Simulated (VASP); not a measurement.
# LiAg3 (Pm-3m) in VASP: a series of runs

The runs below take LiAg3 through single point, with PBEsol.

Program: VASP 6.6.1. These are calculated values, not measurements. Logs are shortened: lines on timing, memory, paths and dates and some standing lists are left out, and cuts for length are marked.

## Step 1: Starting point

Symmetry: Pm-3m, No. 221, cubic system. Conventional cell: a = 4.045 Å, b = 4.045 Å, c = 4.045 Å, α = 90.00°, β = 90.00°, γ = 90.00°. Li (site symmetry m-3m) has 12 Ag at 2.86 Å as nearest neighbours. Ag (site symmetry 4/mmm) is surrounded by 4 Li at 2.86 Å and 8 Ag at 2.86 Å.

The cell comes from a database or a generator and needn't be the stable form of this composition.

## Step 2: Single point, PBEsol

File INCAR:

```
ALGO     = Normal         # electronic algorithm
EDIFF    = 1E-6           # SCF threshold, eV
ENCUT    = 520            # plane-wave cutoff, eV
GGA      = PS             # functional
ISIF     = 2              # what is computed and relaxed
ISMEAR   = -1             # smearing method
LASPH    = T              # aspherical terms in the spheres
LCHARG   = T              # write CHGCAR
LELF     = T              # ELF
LREAL    = F              # projectors in reciprocal space
LVHAR    = T            
LWAVE    = F              # write WAVECAR
NBANDS   = 26             # bands
NELM     = 60             # most SCF steps
PREC     = Accurate       # precision mode
SIGMA    = 0.1            # smearing width, eV
```

File KPOINTS:

```
k-points
0
Gamma
  2 2 2
```

File POSCAR:

```
LiAg3
1.0
    4.0451275400      0.0000000000      0.0000000000
    0.0000000000      4.0451275400      0.0000000000
    0.0000000000      0.0000000000      4.0451275400
Li Ag
1 3
Direct
    0.0000000000      0.0000000000      0.0000000000
    0.0000000000      0.5000000000      0.5000000000
    0.5000000000      0.0000000000      0.5000000000
    0.5000000000      0.5000000000      0.0000000000
```

Potentials or basis: VASP PAW PBE potentials, release 64 (Li_sv, Ag).

The run is started by

```
> cat potpaw_PBE.64/Li_sv/POTCAR potpaw_PBE.64/Ag/POTCAR > POTCAR
> mpirun -np 1 vasp_std > vasp.out
```

OUTCAR:

```text
EDIFF = 1E-6
   ENCUT = 520
   GGA = PS
   ISIF = 2
   ISMEAR = -1
   LASPH = T
   LREAL = F
   NELM = 60
   PREC = Accurate

 ion  position               nearest neighbor table
   1  0.000  0.000  0.000-   2 2.86   3 2.86   4 2.86   2 2.86   3 2.86   2 2.86   4 2.86   2 2.86
                             3 2.86   4 2.86   3 2.86   4 2.86
   2  0.000  0.500  0.500-   1 2.86   3 2.86   4 2.86   1 2.86   4 2.86   1 2.86   3 2.86   1 2.86
                             3 2.86   4 2.86   4 2.86   3 2.86
   3  0.500  0.000  0.500-   1 2.86   2 2.86   4 2.86   1 2.86   4 2.86   2 2.86   4 2.86   4 2.86
                             1 2.86   2 2.86   1 2.86   2 2.86
   4  0.500  0.500  0.000-   1 2.86   2 2.86   3 2.86   2 2.86   3 2.86   1 2.86   3 2.86   3 2.86
                             1 2.86   2 2.86   2 2.86   1 2.86

  LATTYP: Found a simple cubic cell.
 ALAT       =     4.0451275400

  Lattice vectors:

 A1 = (   4.0451275400,   0.0000000000,   0.0000000000)
 A2 = (   0.0000000000,   4.0451275400,   0.0000000000)
 A3 = (   0.0000000000,   0.0000000000,   4.0451275400)

Analysis of symmetry for initial positions (statically):
=====================================================================
 Subroutine PRICEL returns:
 Original cell was already a primitive cell.

 Routine SETGRP: Setting up the symmetry group for a
 simple cubic supercell.

 Subroutine GETGRP returns: Found 48 space group operations
 (whereof 48 operations were pure point group operations)
 out of a pool of 48 trial point group operations.

The static configuration has the point symmetry O_h .

Analysis of symmetry for dynamics (positions and initial velocities):
=====================================================================
 Subroutine PRICEL returns:
 Original cell was already a primitive cell.

 Routine SETGRP: Setting up the symmetry group for a
 simple cubic supercell.

 Subroutine GETGRP returns: Found 48 space group operations
 (whereof 48 operations were pure point group operations)
 out of a pool of 48 trial point group operations.

The dynamic configuration has the point symmetry O_h .

 Subroutine INISYM returns: Found 48 space group operations
 (whereof 48 operations are pure point group operations),
 and found     1 'primitive' translations

----------------------------------------------------------------------------------------

                                     Primitive cell

  volume of cell :      66.1907

[... 70 lines left out ...]
   NELM   =     60;   NELMIN=  2; NELMDL= -5     # of ELM steps
   EDIFF  = 0.1E-05   stopping-criterion for ELM
   LREAL  =      F    real-space projection
   EDIFFG = 0.1E-04   stopping-criterion for IOM
   NSW    =      0    number of steps for IOM
   IBRION =     -1    ionic relax: 0-MD 1-quasi-New 2-CG
   NFREE  =      0    steps in history (QN), initial steepest desc. (CG)
   ISIF   =      2    stress and relaxation
   ISYM   =      2    0-nonsym 1-usesym 2-fastsym
   POTIM  = 0.5000    time-step for ionic-motion
   TEBEG  =    0.0;   TEEND  =   0.0 temperature during run
   PSTRESS=    0.0 pullay stress
   NELECT =      36.0000    total number of electrons
   NUPDOWN=      -1.0000    fix difference up-down
   EMIN   =  10.00;   EMAX   =-10.00  energy-range for DOS
   EFERMI =   0.00;   METHOD = LEGACY
   ISMEAR =    -1;   SIGMA  =   0.10  broadening in eV -4-tet -1-fermi 0-gaus
   EFERMI_NEDOS =   21; number of points for ismear=-14 and -15
   IALGO  =     38    algorithm
   IMIX   =      4    mixing-type and parameters
     AMIX     =   0.40;   BMIX     =  1.00
     AMIX_MAG =   1.60;   BMIX_MAG =  1.00
  volume/ion in A,a.u.               =      16.55       111.67
  Fermi-wavevector in a.u.,A,eV,Ry     =   1.336319  2.525277 24.296579  1.785748
  Thomas-Fermi vector in A             =   2.464955
   LORBIT       =      0    0 simple, 1 ext, 2 COOP (PROOUT), +10 PAW based schemes
   GGA     = PS    functional components
   LHFCALC =     F    Hartree Fock is set to
   AEXX    =    0.0000 exact exchange contribution
   IVDW    =     0    specifies the selected vdW correction
   LEPSILON=     F    determine dielectric tensor
   LRPA    =     F    only Hartree local field effects (RPA)
 non-spin polarized calculation
  energy-cutoff  :      520.00
  volume of cell :       66.19
 maximum number of plane-waves:      1800
   NGX = 15   NGY = 15   NGZ = 15

 number of electron      35.9999964 magnetization

 Free energy of the ion-electron system (eV)
  ---------------------------------------------------
  ext. energy  EPLUGINS =         0.00000000
  ---------------------------------------------------
  free energy    TOTEN  =       -11.87881170 eV

  energy without entropy =      -11.69755831  energy(sigma->0) =      -11.78818501

 E-fermi :   6.3365     XC(G=0): -11.3700

 val. band max:        6.3328796774   @ k =   0.5000   0.5000   0.5000
 cond. band min:       6.3573708256   @ k =   0.5000   0.5000   0.5000
 fundamental gap:      0.0244911482
 Fermi energy:         6.3364971143

 k-point     1 :       0.0000    0.0000    0.0000
  band No.  band energies     occupation
      1     -38.7001      2.00000
      2      -0.5190      2.00000
      3       0.4876      2.00000
      4       0.8434      2.00000
      5       0.8434      2.00000
      6       0.8434      2.00000
[... 105 lines left out ...]
     25      21.8239      0.00000
     26      21.8239      0.00000

------------------------ aborting loop because EDIFF is reached ----------------------------------------

  FORCE on cell =-STRESS in cart. coord.  units (eV):
  Direction    XX          YY          ZZ          XY          YZ          ZX
  --------------------------------------------------------------------------------------
  -------------------------------------------------------------------------------------
  Total       -0.0819097     -0.0819097     -0.0819097      0.0000000      0.0000000     -0.0000000
  in kB       -1.9826643     -1.9826643     -1.9826643      0.0000000      0.0000000     -0.0000000
  external PRESSURE =      -1.9826643 kB  Pullay stress =       0.0000000 kB

 VOLUME and BASIS-vectors are now :
 -----------------------------------------------------------------------------
  energy-cutoff  :      520.00
  volume of cell :       66.19
      direct lattice vectors                 reciprocal lattice vectors
     4.045127540  0.000000000  0.000000000     0.247210994  0.000000000  0.000000000
     0.000000000  4.045127540  0.000000000     0.000000000  0.247210994  0.000000000
     0.000000000  0.000000000  4.045127540     0.000000000  0.000000000  0.247210994

 POSITION                                       TOTAL-FORCE (eV/Angst)
 -----------------------------------------------------------------------------------
      0.00000      0.00000      0.00000         0.000000      0.000000      0.000000
      0.00000      2.02256      2.02256         0.000000      0.000000      0.000000
      2.02256      0.00000      2.02256         0.000000      0.000000      0.000000
      2.02256      2.02256      0.00000         0.000000      0.000000      0.000000
 -----------------------------------------------------------------------------------
    total drift:                                0.000000      0.000000     -0.000000

  FREE ENERGIE OF THE ION-ELECTRON SYSTEM (eV)
  ---------------------------------------------------
  free  energy   TOTEN  =       -11.8788117050 eV

  energy  without entropy=      -11.6975583064  energy(sigma->0) =      -11.78818501
```

OSZICAR:

```text
N       E                     dE             d eps       ncg     rms          rms(c)
DAV:   1     0.214046138569E+03    0.21405E+03   -0.17514E+04   208   0.137E+03
DAV:   2    -0.806659541129E+01   -0.22211E+03   -0.21240E+03   212   0.306E+02
DAV:   3    -0.136192067207E+02   -0.55526E+01   -0.54894E+01   316   0.484E+01
DAV:   4    -0.136830634912E+02   -0.63857E-01   -0.63181E-01   246   0.403E+00
DAV:   5    -0.136840481064E+02   -0.98462E-03   -0.98392E-03   248   0.440E-01    0.979E+00
DAV:   6    -0.120102046363E+02    0.16738E+01   -0.83091E+00   240   0.214E+01    0.741E+00
DAV:   7    -0.118993965482E+02    0.11081E+00   -0.29187E-01   238   0.461E+00    0.343E+00
DAV:   8    -0.118795812505E+02    0.19815E-01   -0.64425E-03   262   0.545E-01    0.550E-01
DAV:   9    -0.118788143950E+02    0.76686E-03   -0.80491E-04   258   0.169E-01    0.580E-02
DAV:  10    -0.118788110365E+02    0.33585E-05   -0.56807E-05   230   0.628E-02    0.258E-02
DAV:  11    -0.118788117050E+02   -0.66848E-06   -0.67767E-06   280   0.226E-02
   1 F= -.11878812E+02 E0= -.11788185E+02  d E =-.181253E+00
```

stdout:

```text
POSCAR found type information on POSCAR LiAg
 POSCAR found :  2 types and       4 ions
 scaLAPACK will be used
 -----------------------------------------------------------------------------
|                                                                             |
|                                                                             |
|     You enforced a specific xc type in the INCAR file but a different       |
|     I HOPE YOU KNOW WHAT YOU ARE DOING!                                     |
|                                                                             |
 -----------------------------------------------------------------------------

 LDA part: xc-table for (Slater+PW92), standard interpolation
 POSCAR, INCAR and KPOINTS ok, starting setup
 FFT: planning ... GRIDC
 FFT: planning ... GRID_SOFT
 FFT: planning ... GRID
 WAVECAR not read
 entering main loop
```

It took 15 s on 1 thread of AMD EPYC 7R13 (Zen 3), shared host; peak memory 0.13 GiB.

Results:

| Item | Value |
| --- | --- |
| Free energy | -11.8788 eV |
| Band gap on the k mesh | none (metal or under the smearing width) |

Caveat: the k mesh is coarse (spacing up to 0.78 Å⁻¹), so the values aren't converged; the cutoff is under 1.25 times the usual one of these potentials, so pressure, stress and relaxed cells hold a basis-set (Pulay) error; the PAW data sets were made with another functional, which shifts forces and pressure a little.

## Step 3: Single point, PBEsol

File INCAR:

```
PREC     = Accurate       # precision mode
ENCUT    = 520            # plane-wave cutoff, eV
EDIFF    = 1E-6           # SCF threshold, eV
ISMEAR   = -1             # smearing method
SIGMA    = 0.1            # smearing width, eV
LREAL    = F              # projectors in reciprocal space
LASPH    = T              # aspherical terms in the spheres
NELM     = 60             # most SCF steps
ALGO     = Normal         # electronic algorithm
ISIF     = 2              # what is computed and relaxed
LWAVE    = F              # write WAVECAR
LCHARG   = F              # write CHGCAR
GGA      = PS             # functional
NBANDS   = 26             # bands
```

File KPOINTS:

```
Automatic mesh
0
Gamma
  3 3 3
```

POSCAR is that of step 2.

Potentials or basis: VASP PAW PBE potentials, release 64 (Li_sv, Ag).

The run is started by

```
> cat potpaw_PBE.64/Li_sv/POTCAR potpaw_PBE.64/Ag/POTCAR > POTCAR
> mpirun -np 1 vasp_std > vasp.out
```

It used 9.7 s of CPU time on 1 thread of AMD EPYC 7R13 Processor (Zen 3), on a shared host, which was overloaded at the time.

The run converged. Its results:

```
Free energy            : -11.9456 eV
Band gap on the k mesh : none (metal or under the smearing width)
```

Levels at points of the mesh, in eV from the Fermi level:
```tsv
k point	band 13	band 14	band 15	band 16	band 17	band 18	band 19	band 20	band 21	band 22
(0.00, 0.00, 0.00)	-3.38	-2.94	-2.68	-2.68	-2.68	1.68	1.68	1.68	6.08	6.08
```

Caveat: the k mesh is coarse (spacing up to 0.52 Å⁻¹), so the values aren't converged; the cutoff is under 1.25 times the usual one of these potentials, so pressure, stress and relaxed cells hold a basis-set (Pulay) error; the PAW data sets were made with another functional, which shifts forces and pressure a little.

## Step 4: Single point, PBEsol

File INCAR:

```
PREC = Accurate ; ENCUT = 520
EDIFF = 1E-6 ; ISMEAR = -1
SIGMA = 0.1 ; LREAL = False
LASPH = True ; NELM = 100
ALGO = Normal ; ISIF = 2
LWAVE = False ; LCHARG = True
GGA = PS ; LELF = True
LVHAR = True ; NBANDS = 26
```

File KPOINTS:

```
regular mesh
0
Gamma
  4 4 4
```

POSCAR is that of step 3.

The run is started by

```
> cat potpaw_PBE.64/Li_sv/POTCAR potpaw_PBE.64/Ag/POTCAR > POTCAR
> mpirun -np 1 vasp_std > vasp.out
```

It used 18 s of CPU time on 1 thread of AMD EPYC 7R13 Processor (Zen 3), on a shared host, which was overloaded at the time.

Results (log left out):

```
Free energy            : -12.3491 eV
Band gap on the k mesh : none (metal or under the smearing width)
```

Levels at points of the mesh, in eV from the Fermi level:
```
           k point  band 15  band 16  band 17  band 18  band 19  band 20  band 21  band 22
(0.00, 0.00, 0.00)    -2.78    -2.78    -2.78     1.62     1.62     1.62     6.01     6.01
(0.50, 0.00, 0.00)    -3.80    -3.51    -3.43    -2.78     5.23     5.23     5.70     5.70
(0.50, 0.50, 0.00)    -3.83    -3.75    -2.12    -0.47    -0.47    -0.04     8.18     8.22
(0.50, 0.50, 0.50)    -3.00    -3.00    -0.47    -0.32    -0.32    -0.32     2.93     2.93
```

Caveat: the k mesh is coarse (spacing up to 0.39 Å⁻¹), so the values aren't converged; the cutoff is under 1.25 times the usual one of these potentials, so pressure, stress and relaxed cells hold a basis-set (Pulay) error; the PAW data sets were made with another functional, which shifts forces and pressure a little.

## Step 5: Overview

| k mesh | gap on the mesh (eV) |
| --- | --- |
| 2 × 2 × 2 | none |
| 3 × 3 × 3 | none |
| 4 × 4 × 4 | none |

Alike in all rows: task single point; level PBEsol; potentials or basis VASP PAW PBE potentials, release 64 (Li_sv, Ag); no spin polarisation; cell as given; cutoff (eV) 520; smearing fermi-dirac 0.1 eV; the mesh is coarse, so values aren't converged.

Caveats: all runs use coarse meshes; the cutoff is under 1.25 times the usual one of these potentials, so pressure, stress and relaxed cells hold a basis-set (Pulay) error; the PAW data sets were made with another functional, which shifts forces and pressure a little.

Total energies depend on the potentials used, so only differences within one code and one set of settings carry meaning.
